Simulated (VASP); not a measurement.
# Sr2FeH6 (Fm-3m) in VASP: single point with r2SCAN

Aim: the single point of Sr2FeH6 with r2SCAN.

Program: VASP 6.6.1. These are calculated values, not measurements. Logs are shortened: lines on timing, memory, paths and dates and some standing lists are left out, and cuts for length are marked.

## 1. The cell of the first run

It takes space group Fm-3m (No. 225, cubic). The conventional cell has a = 7.415 Å, b = 7.415 Å, c = 7.415 Å, α = 90.00°, β = 90.00°, γ = 90.00°. Within 3.5 Å of Sr (site symmetry -43m) lie 12 H at 2.63 Å and 4 Fe at 3.21 Å. Within 2.1 Å of Fe (site symmetry m-3m) lie 6 H at 1.61 Å. H (site symmetry 4mm) has 1 Fe at 1.61 Å within 2.1 Å.

## 2. Single point, r2SCAN

Contents of POSCAR:

```
Sr2FeH6
1.0
    0.0000000000      3.7076522500      3.7076522500
    3.7076522500      0.0000000000      3.7076522500
    3.7076522500      3.7076522500      0.0000000000
Sr Fe H
2 1 6
Direct
    0.7500000000      0.7500000000      0.7500000000
    0.2500000000      0.2500000000      0.2500000000
    0.0000000000      0.0000000000      0.0000000000
    0.7824579900      0.7824579900      0.2175420100
    0.2175420100      0.7824579900      0.2175420100
    0.7824579900      0.2175420100      0.2175420100
    0.2175420100      0.2175420100      0.7824579900
    0.7824579900      0.2175420100      0.7824579900
    0.2175420100      0.7824579900      0.7824579900
```

Contents of INCAR.step1:

```
PREC = Accurate
ENCUT = 520
ISMEAR = 0
SIGMA = 0.05
LREAL = F
LASPH = T
NELM = 80
NBANDS = 27
GGA = PE
ALGO = Normal
EDIFF = 1E-4
LWAVE = T
LCHARG = F
```

Contents of INCAR.step2:

```
PREC = Accurate
ENCUT = 520
EDIFF = 1E-7
ISMEAR = 0
SIGMA = 0.05
LREAL = F
LASPH = T
NELM = 80
ALGO = Normal
ISIF = 2
LWAVE = F
LCHARG = F
METAGGA = R2SCAN
LMIXTAU = T
NBANDS = 27
ISTART = 1
```

Contents of KPOINTS:

```
Automatic mesh
0
Gamma
  8 8 8
```

Potentials or basis: VASP PAW PBE potentials, release 64 (Sr_sv, Fe, H).

Started as:

```
$ cat potpaw_PBE.64/Sr_sv/POTCAR potpaw_PBE.64/Fe/POTCAR potpaw_PBE.64/H/POTCAR > POTCAR
$ cp INCAR.step1 INCAR
$ mpirun -np 1 vasp_std > vasp.out
$ cp INCAR.step2 INCAR
$ mpirun -np 1 vasp_std > vasp.out
```

OUTCAR:

```text
PREC = Accurate
   ENCUT = 520
   EDIFF = 1E-7
   ISMEAR = 0
   LREAL = F
   LASPH = T
   NELM = 80
   ISIF = 2
   METAGGA = R2SCAN
   ISTART = 1

 ion  position               nearest neighbor table
   1  0.750  0.750  0.750-   4 2.63   8 2.63   9 2.63   4 2.63   5 2.63   6 2.63   6 2.63   7 2.63
                             8 2.63   5 2.63   7 2.63   9 2.63   3 3.21   3 3.21   3 3.21   3 3.21
   2  0.250  0.250  0.250-   4 2.63   6 2.63   8 2.63   4 2.63   5 2.63   9 2.63   7 2.63   8 2.63
                             9 2.63   5 2.63   6 2.63   7 2.63   3 3.21   3 3.21   3 3.21   3 3.21
   3  0.000  0.000  0.000-   4 1.61   5 1.61   6 1.61   7 1.61   8 1.61   9 1.61   1 3.21   1 3.21
                             1 3.21   2 3.21   1 3.21   2 3.21   2 3.21   2 3.21
   4  0.782  0.782  0.218-   3 1.61   1 2.63   1 2.63   2 2.63   2 2.63
   5  0.218  0.782  0.218-   3 1.61   1 2.63   2 2.63   1 2.63   2 2.63
   6  0.782  0.218  0.218-   3 1.61   1 2.63   2 2.63   1 2.63   2 2.63
   7  0.218  0.218  0.782-   3 1.61   1 2.63   2 2.63   1 2.63   2 2.63
   8  0.782  0.218  0.782-   3 1.61   1 2.63   1 2.63   2 2.63   2 2.63
   9  0.218  0.782  0.782-   3 1.61   1 2.63   1 2.63   2 2.63   2 2.63

  LATTYP: Found a face centered cubic cell.
 ALAT       =     7.4153045000

  Lattice vectors:

 A1 = (   0.0000000000,   3.7076522500,   3.7076522500)
 A2 = (   3.7076522500,   0.0000000000,   3.7076522500)
 A3 = (   3.7076522500,   3.7076522500,   0.0000000000)

Analysis of symmetry for initial positions (statically):
=====================================================================
 Subroutine PRICEL returns:
 Original cell was already a primitive cell.

 Routine SETGRP: Setting up the symmetry group for a
 face centered cubic supercell.

 Subroutine GETGRP returns: Found 48 space group operations
 (whereof 48 operations were pure point group operations)
 out of a pool of 48 trial point group operations.

The static configuration has the point symmetry O_h .

Analysis of symmetry for dynamics (positions and initial velocities):
=====================================================================
 Subroutine PRICEL returns:
 Original cell was already a primitive cell.

 Routine SETGRP: Setting up the symmetry group for a
 face centered cubic supercell.

 Subroutine GETGRP returns: Found 48 space group operations
 (whereof 48 operations were pure point group operations)
 out of a pool of 48 trial point group operations.

The dynamic configuration has the point symmetry O_h .

 Subroutine INISYM returns: Found 48 space group operations
 (whereof 48 operations are pure point group operations),
 and found     1 'primitive' translations

----------------------------------------------------------------------------------------

                                     Primitive cell

  volume of cell :     101.9359

  direct lattice vectors                    reciprocal lattice vectors
     0.000000000  3.707652250  3.707652250    -0.134856229  0.134856229  0.134856229
     3.707652250  0.000000000  3.707652250     0.134856229 -0.134856229  0.134856229
     3.707652250  3.707652250  0.000000000     0.134856229  0.134856229 -0.134856229

  length of vectors
     5.243412097  5.243412097  5.243412097     0.233577840  0.233577840  0.233577840

  position of ions in fractional coordinates (direct lattice)
     0.750000000  0.750000000  0.750000000
     0.250000000  0.250000000  0.250000000
     0.000000000  0.000000000  0.000000000
     0.782457990  0.782457990  0.217542010
     0.217542010  0.782457990  0.217542010
     0.782457990  0.217542010  0.217542010
     0.217542010  0.217542010  0.782457990
     0.782457990  0.217542010  0.782457990
     0.217542010  0.782457990  0.782457990

  ion indices of the primitive-cell ions
   primitive index   ion index
                 1           1
                 2           2
                 3           3
                 4           4
                 5           5
                 6           6
                 7           7
                 8           8
                 9           9

----------------------------------------------------------------------------------------

 KPOINTS: Automatic mesh

Automatic generation of k-mesh.
 Grid dimensions read from file:
 generate k-points for:    8    8    8

 Generating k-lattice:

  Cartesian coordinates                     Fractional coordinates (reciprocal lattice)
    -0.016857029  0.016857029  0.016857029     0.125000000  0.000000000  0.000000000
     0.016857029 -0.016857029  0.016857029     0.000000000  0.125000000  0.000000000
     0.016857029  0.016857029 -0.016857029     0.000000000  0.000000000  0.125000000

  Length of vectors
     0.029197230  0.029197230  0.029197230

  Shift w.r.t. Gamma in fractional coordinates (k-lattice)
     0.000000000  0.000000000  0.000000000

 Subroutine IBZKPT returns following result:
 ===========================================

 Found     29 irreducible k-points:

 Following reciprocal coordinates:
            Coordinates               Weight
  0.000000  0.000000  0.000000      1.000000
  0.125000  0.000000  0.000000      8.000000
  0.250000  0.000000  0.000000      8.000000
  0.375000  0.000000  0.000000      8.000000
  0.500000  0.000000  0.000000      4.000000
  0.125000  0.125000  0.000000      6.000000
[... 16 lines left out ...]
  0.500000  0.250000  0.125000     48.000000
 -0.375000  0.250000  0.125000     24.000000
 [... further k-points ...]
   k-points           NKPTS =     29   k-points in BZ     NKDIM =     29   number of bands    NBANDS=     27
   number of dos      NEDOS =    301   number of ions     NIONS =      9
   total plane-waves  NPLWV =  64000
   dimension x,y,z NGX =    40 NGY =   40 NGZ =   40
   dimension x,y,z NGXF=    80 NGYF=   80 NGZF=   80
   ions per type =               2   1   6
   NGX,Y,Z   is equivalent  to a cutoff of  12.68, 12.68, 12.68 a.u.
   NGXF,Y,Z  is equivalent  to a cutoff of  25.36, 25.36, 25.36 a.u.
 SYSTEM =  unknown system
   PREC   = accura    normal or accurate (medium, high low for compatibility)
   ISTART =      1    job   : 0-new  1-cont  2-samecut
   ICHARG =      0    charge: 1-file 2-atom 10-const
   ISPIN  =      1    spin polarized calculation?
   LNONCOLLINEAR =      F non collinear calculations
   LSORBIT =      F    spin-orbit coupling
   LASPH  =      T    aspherical Exc in radial PAW
   ENCUT  =  520.0 eV  38.22 Ry    6.18 a.u.   9.75  9.75  9.75*2*pi/ulx,y,z
   NELM   =     80;   NELMIN=  2; NELMDL=  0     # of ELM steps
   EDIFF  = 0.1E-06   stopping-criterion for ELM
   LREAL  =      F    real-space projection
   EDIFFG = 0.1E-05   stopping-criterion for IOM
   NSW    =      0    number of steps for IOM
   IBRION =     -1    ionic relax: 0-MD 1-quasi-New 2-CG
   NFREE  =      0    steps in history (QN), initial steepest desc. (CG)
   ISIF   =      2    stress and relaxation
   ISYM   =      2    0-nonsym 1-usesym 2-fastsym
   POTIM  = 0.5000    time-step for ionic-motion
   TEBEG  =    0.0;   TEEND  =   0.0 temperature during run
   PSTRESS=    0.0 pullay stress
   NELECT =      34.0000    total number of electrons
   NUPDOWN=      -1.0000    fix difference up-down
   EMIN   =  10.00;   EMAX   =-10.00  energy-range for DOS
   EFERMI =   0.00;   METHOD = LEGACY
   ISMEAR =     0;   SIGMA  =   0.05  broadening in eV -4-tet -1-fermi 0-gaus
   EFERMI_NEDOS =   21; number of points for ismear=-14 and -15
   IALGO  =     38    algorithm
   IMIX   =      4    mixing-type and parameters
     AMIX     =   0.40;   BMIX     =  1.00
     AMIX_MAG =   1.60;   BMIX_MAG =  1.00
  volume/ion in A,a.u.               =      11.33        76.43
  Fermi-wavevector in a.u.,A,eV,Ry     =   1.135339  2.145479 17.537830  1.288994
  Thomas-Fermi vector in A             =   2.272043
   LORBIT       =      0    0 simple, 1 ext, 2 COOP (PROOUT), +10 PAW based schemes
   METAGGA = R2SCAN    functional components
   LHFCALC =     F    Hartree Fock is set to
   AEXX    =    0.0000 exact exchange contribution
   IVDW    =     0    specifies the selected vdW correction
   LEPSILON=     F    determine dielectric tensor
   LRPA    =     F    only Hartree local field effects (RPA)
 non-spin polarized calculation
 Gauss-broadening in eV      SIGMA  =   0.05
  energy-cutoff  :      520.00
  volume of cell :      101.94
 maximum number of plane-waves:      2778
   NGX = 19   NGY = 19   NGZ = 19

 number of electron      33.9999998 magnetization

 Free energy of the ion-electron system (eV)
  ---------------------------------------------------
  ext. energy  EPLUGINS =         0.00000000
  ---------------------------------------------------
  free energy    TOTEN  =       -70.50458080 eV

  energy without entropy =      -70.50458080  energy(sigma->0) =      -70.50458080

 E-fermi :   1.8809     XC(G=0):  -9.8230

 val. band max:        1.5742957240   @ k =   0.0000   0.0000   0.0000
 cond. band min:       3.4012209769   @ k =   0.5000   0.5000   0.0000
 fundamental gap:      1.8269252529
 Fermi energy:         1.8809477724

 k-point     1 :       0.0000    0.0000    0.0000
  band No.  band energies     occupation
      1     -34.1590      2.00000
      2     -34.0665      2.00000
      3     -15.7066      2.00000
      4     -15.7066      2.00000
      5     -15.7066      2.00000
      6     -15.4002      2.00000
[... 19 lines left out ...]
     26       9.3095      0.00000
     27       9.4384      0.00000

 k-point     2 :       0.1250    0.0000    0.0000
  band No.  band energies     occupation
      1     -34.1553      2.00000
      2     -34.0699      2.00000
      3     -15.7026      2.00000
      4     -15.6971      2.00000
      5     -15.6971      2.00000
      6     -15.4237      2.00000
[... 19 lines left out ...]
     26       8.7310      0.00000
     27       9.5049      0.00000

 k-point     3 :       0.2500    0.0000    0.0000
  band No.  band energies     occupation
      1     -34.1448      2.00000
      2     -34.0795      2.00000
      3     -15.6895      2.00000
      4     -15.6691      2.00000
      5     -15.6690      2.00000
      6     -15.4832      2.00000
[... 19 lines left out ...]
     26       8.0884      0.00000
     27       9.6301      0.00000

 k-point     4 :       0.3750    0.0000    0.0000
  band No.  band energies     occupation
      1     -34.1294      2.00000
      2     -34.0941      2.00000
      3     -15.6640      2.00000
      4     -15.6247      2.00000
      5     -15.6247      2.00000
      6     -15.5540      2.00000
[... 19 lines left out ...]
     26       8.9980      0.00000
     27       9.8244      0.00000
[... 516 lines left out ...]
      4     -15.6923      2.00000
      5     -15.6499      2.00000
      6     -15.5250      2.00000
[... 19 lines left out ...]
     26       8.5318      0.00000
     27       9.0137      0.00000

 k-point    23 :       0.5000    0.2500    0.1250
  band No.  band energies     occupation
      1     -34.1256      2.00000
      2     -34.0973      2.00000
      3     -15.7847      2.00000
      4     -15.7242      2.00000
      5     -15.6444      2.00000
      6     -15.5144      2.00000
[... 19 lines left out ...]
     26       8.5670      0.00000
     27       9.1668      0.00000

 k-point    24 :      -0.3750    0.2500    0.1250
  band No.  band energies     occupation
      1     -34.1114      2.00000
      2     -34.1113      2.00000
      3     -15.7827      2.00000
      4     -15.7601      2.00000
      5     -15.5837      2.00000
      6     -15.5815      2.00000
[... 19 lines left out ...]
     26       9.2455      0.00000
     27       9.2511      0.00000

 [... further k-points ...]

------------------------ aborting loop because EDIFF is reached ----------------------------------------

  FORCE on cell =-STRESS in cart. coord.  units (eV):
  Direction    XX          YY          ZZ          XY          YZ          ZX
  --------------------------------------------------------------------------------------
  -------------------------------------------------------------------------------------
  Total       -0.0559599     -0.0559599     -0.0559599      0.0000000      0.0000000     -0.0000000
  in kB       -0.8795495     -0.8795495     -0.8795495      0.0000000      0.0000000     -0.0000000
  external PRESSURE =      -0.8795495 kB  Pullay stress =       0.0000000 kB

 VOLUME and BASIS-vectors are now :
 -----------------------------------------------------------------------------
  energy-cutoff  :      520.00
  volume of cell :      101.94
      direct lattice vectors                 reciprocal lattice vectors
     0.000000000  3.707652250  3.707652250    -0.134856229  0.134856229  0.134856229
     3.707652250  0.000000000  3.707652250     0.134856229 -0.134856229  0.134856229
     3.707652250  3.707652250  0.000000000     0.134856229  0.134856229 -0.134856229

 POSITION                                       TOTAL-FORCE (eV/Angst)
 -----------------------------------------------------------------------------------
      5.56148      5.56148      5.56148        -0.000000      0.000000     -0.000000
      1.85383      1.85383      1.85383        -0.000000      0.000000     -0.000000
      0.00000      0.00000      0.00000        -0.000000      0.000000     -0.000000
      3.70765      3.70765      5.80216        -0.000000      0.000000     -0.028177
      3.70765      1.61314      3.70765        -0.000000      0.028177      0.000000
      1.61314      3.70765      3.70765         0.028177      0.000000      0.000000
      3.70765      3.70765      1.61314        -0.000000      0.000000      0.028177
      3.70765      5.80216      3.70765        -0.000000     -0.028177      0.000000
      5.80216      3.70765      3.70765        -0.028177      0.000000      0.000000
 -----------------------------------------------------------------------------------
    total drift:                               -0.000000     -0.000000      0.000000

  FREE ENERGIE OF THE ION-ELECTRON SYSTEM (eV)
  ---------------------------------------------------
  free  energy   TOTEN  =       -70.5045807958 eV

  energy  without entropy=      -70.5045807958  energy(sigma->0) =      -70.50458080
```

It took 14 min on 1 thread of Oxide Virtual Turin-like, shared host; peak memory 0.27 GiB.

What came out:

```yaml
Free_energy: -70.5046 eV
Pressure: -0.1 GPa
Largest_force: 0.028 eV/Å
Band_gap_on_the_k_mesh: 1.83 eV, indirect (least direct gap 1.88 eV)
```

Forces on the atoms (eV/Å):
```
Sr   0.000  0.000  0.000
Sr   0.000  0.000  0.000
Fe   0.000  0.000  0.000
H    0.000  0.000 -0.028
H    0.000  0.028  0.000
H    0.028  0.000  0.000
H    0.000  0.000  0.028
H    0.000 -0.028  0.000
H   -0.028  0.000  0.000
```

Levels at points of the mesh, in eV from the valence-band top:
```
           k point  band 13  band 14  band 15  band 16  band 17  band 18  band 19  band 20  band 21  band 22
(0.00, 0.00, 0.00)    -3.34    -3.34     0.00     0.00     0.00     3.09     3.09     4.25     7.71     7.71
(0.50, 0.00, 0.00)    -2.61    -2.61    -0.21    -0.07    -0.07     3.13     3.13     3.95     4.81     4.97
(0.50, 0.50, 0.00)    -2.51    -2.51    -0.43    -0.05    -0.05     1.83     3.31     3.48     4.81     4.81
```

Caveat: the PAW data sets were made with another functional, which shifts forces and pressure a little. Spin polarisation is off, so any magnetic state and its effect on volume and gap are missing.
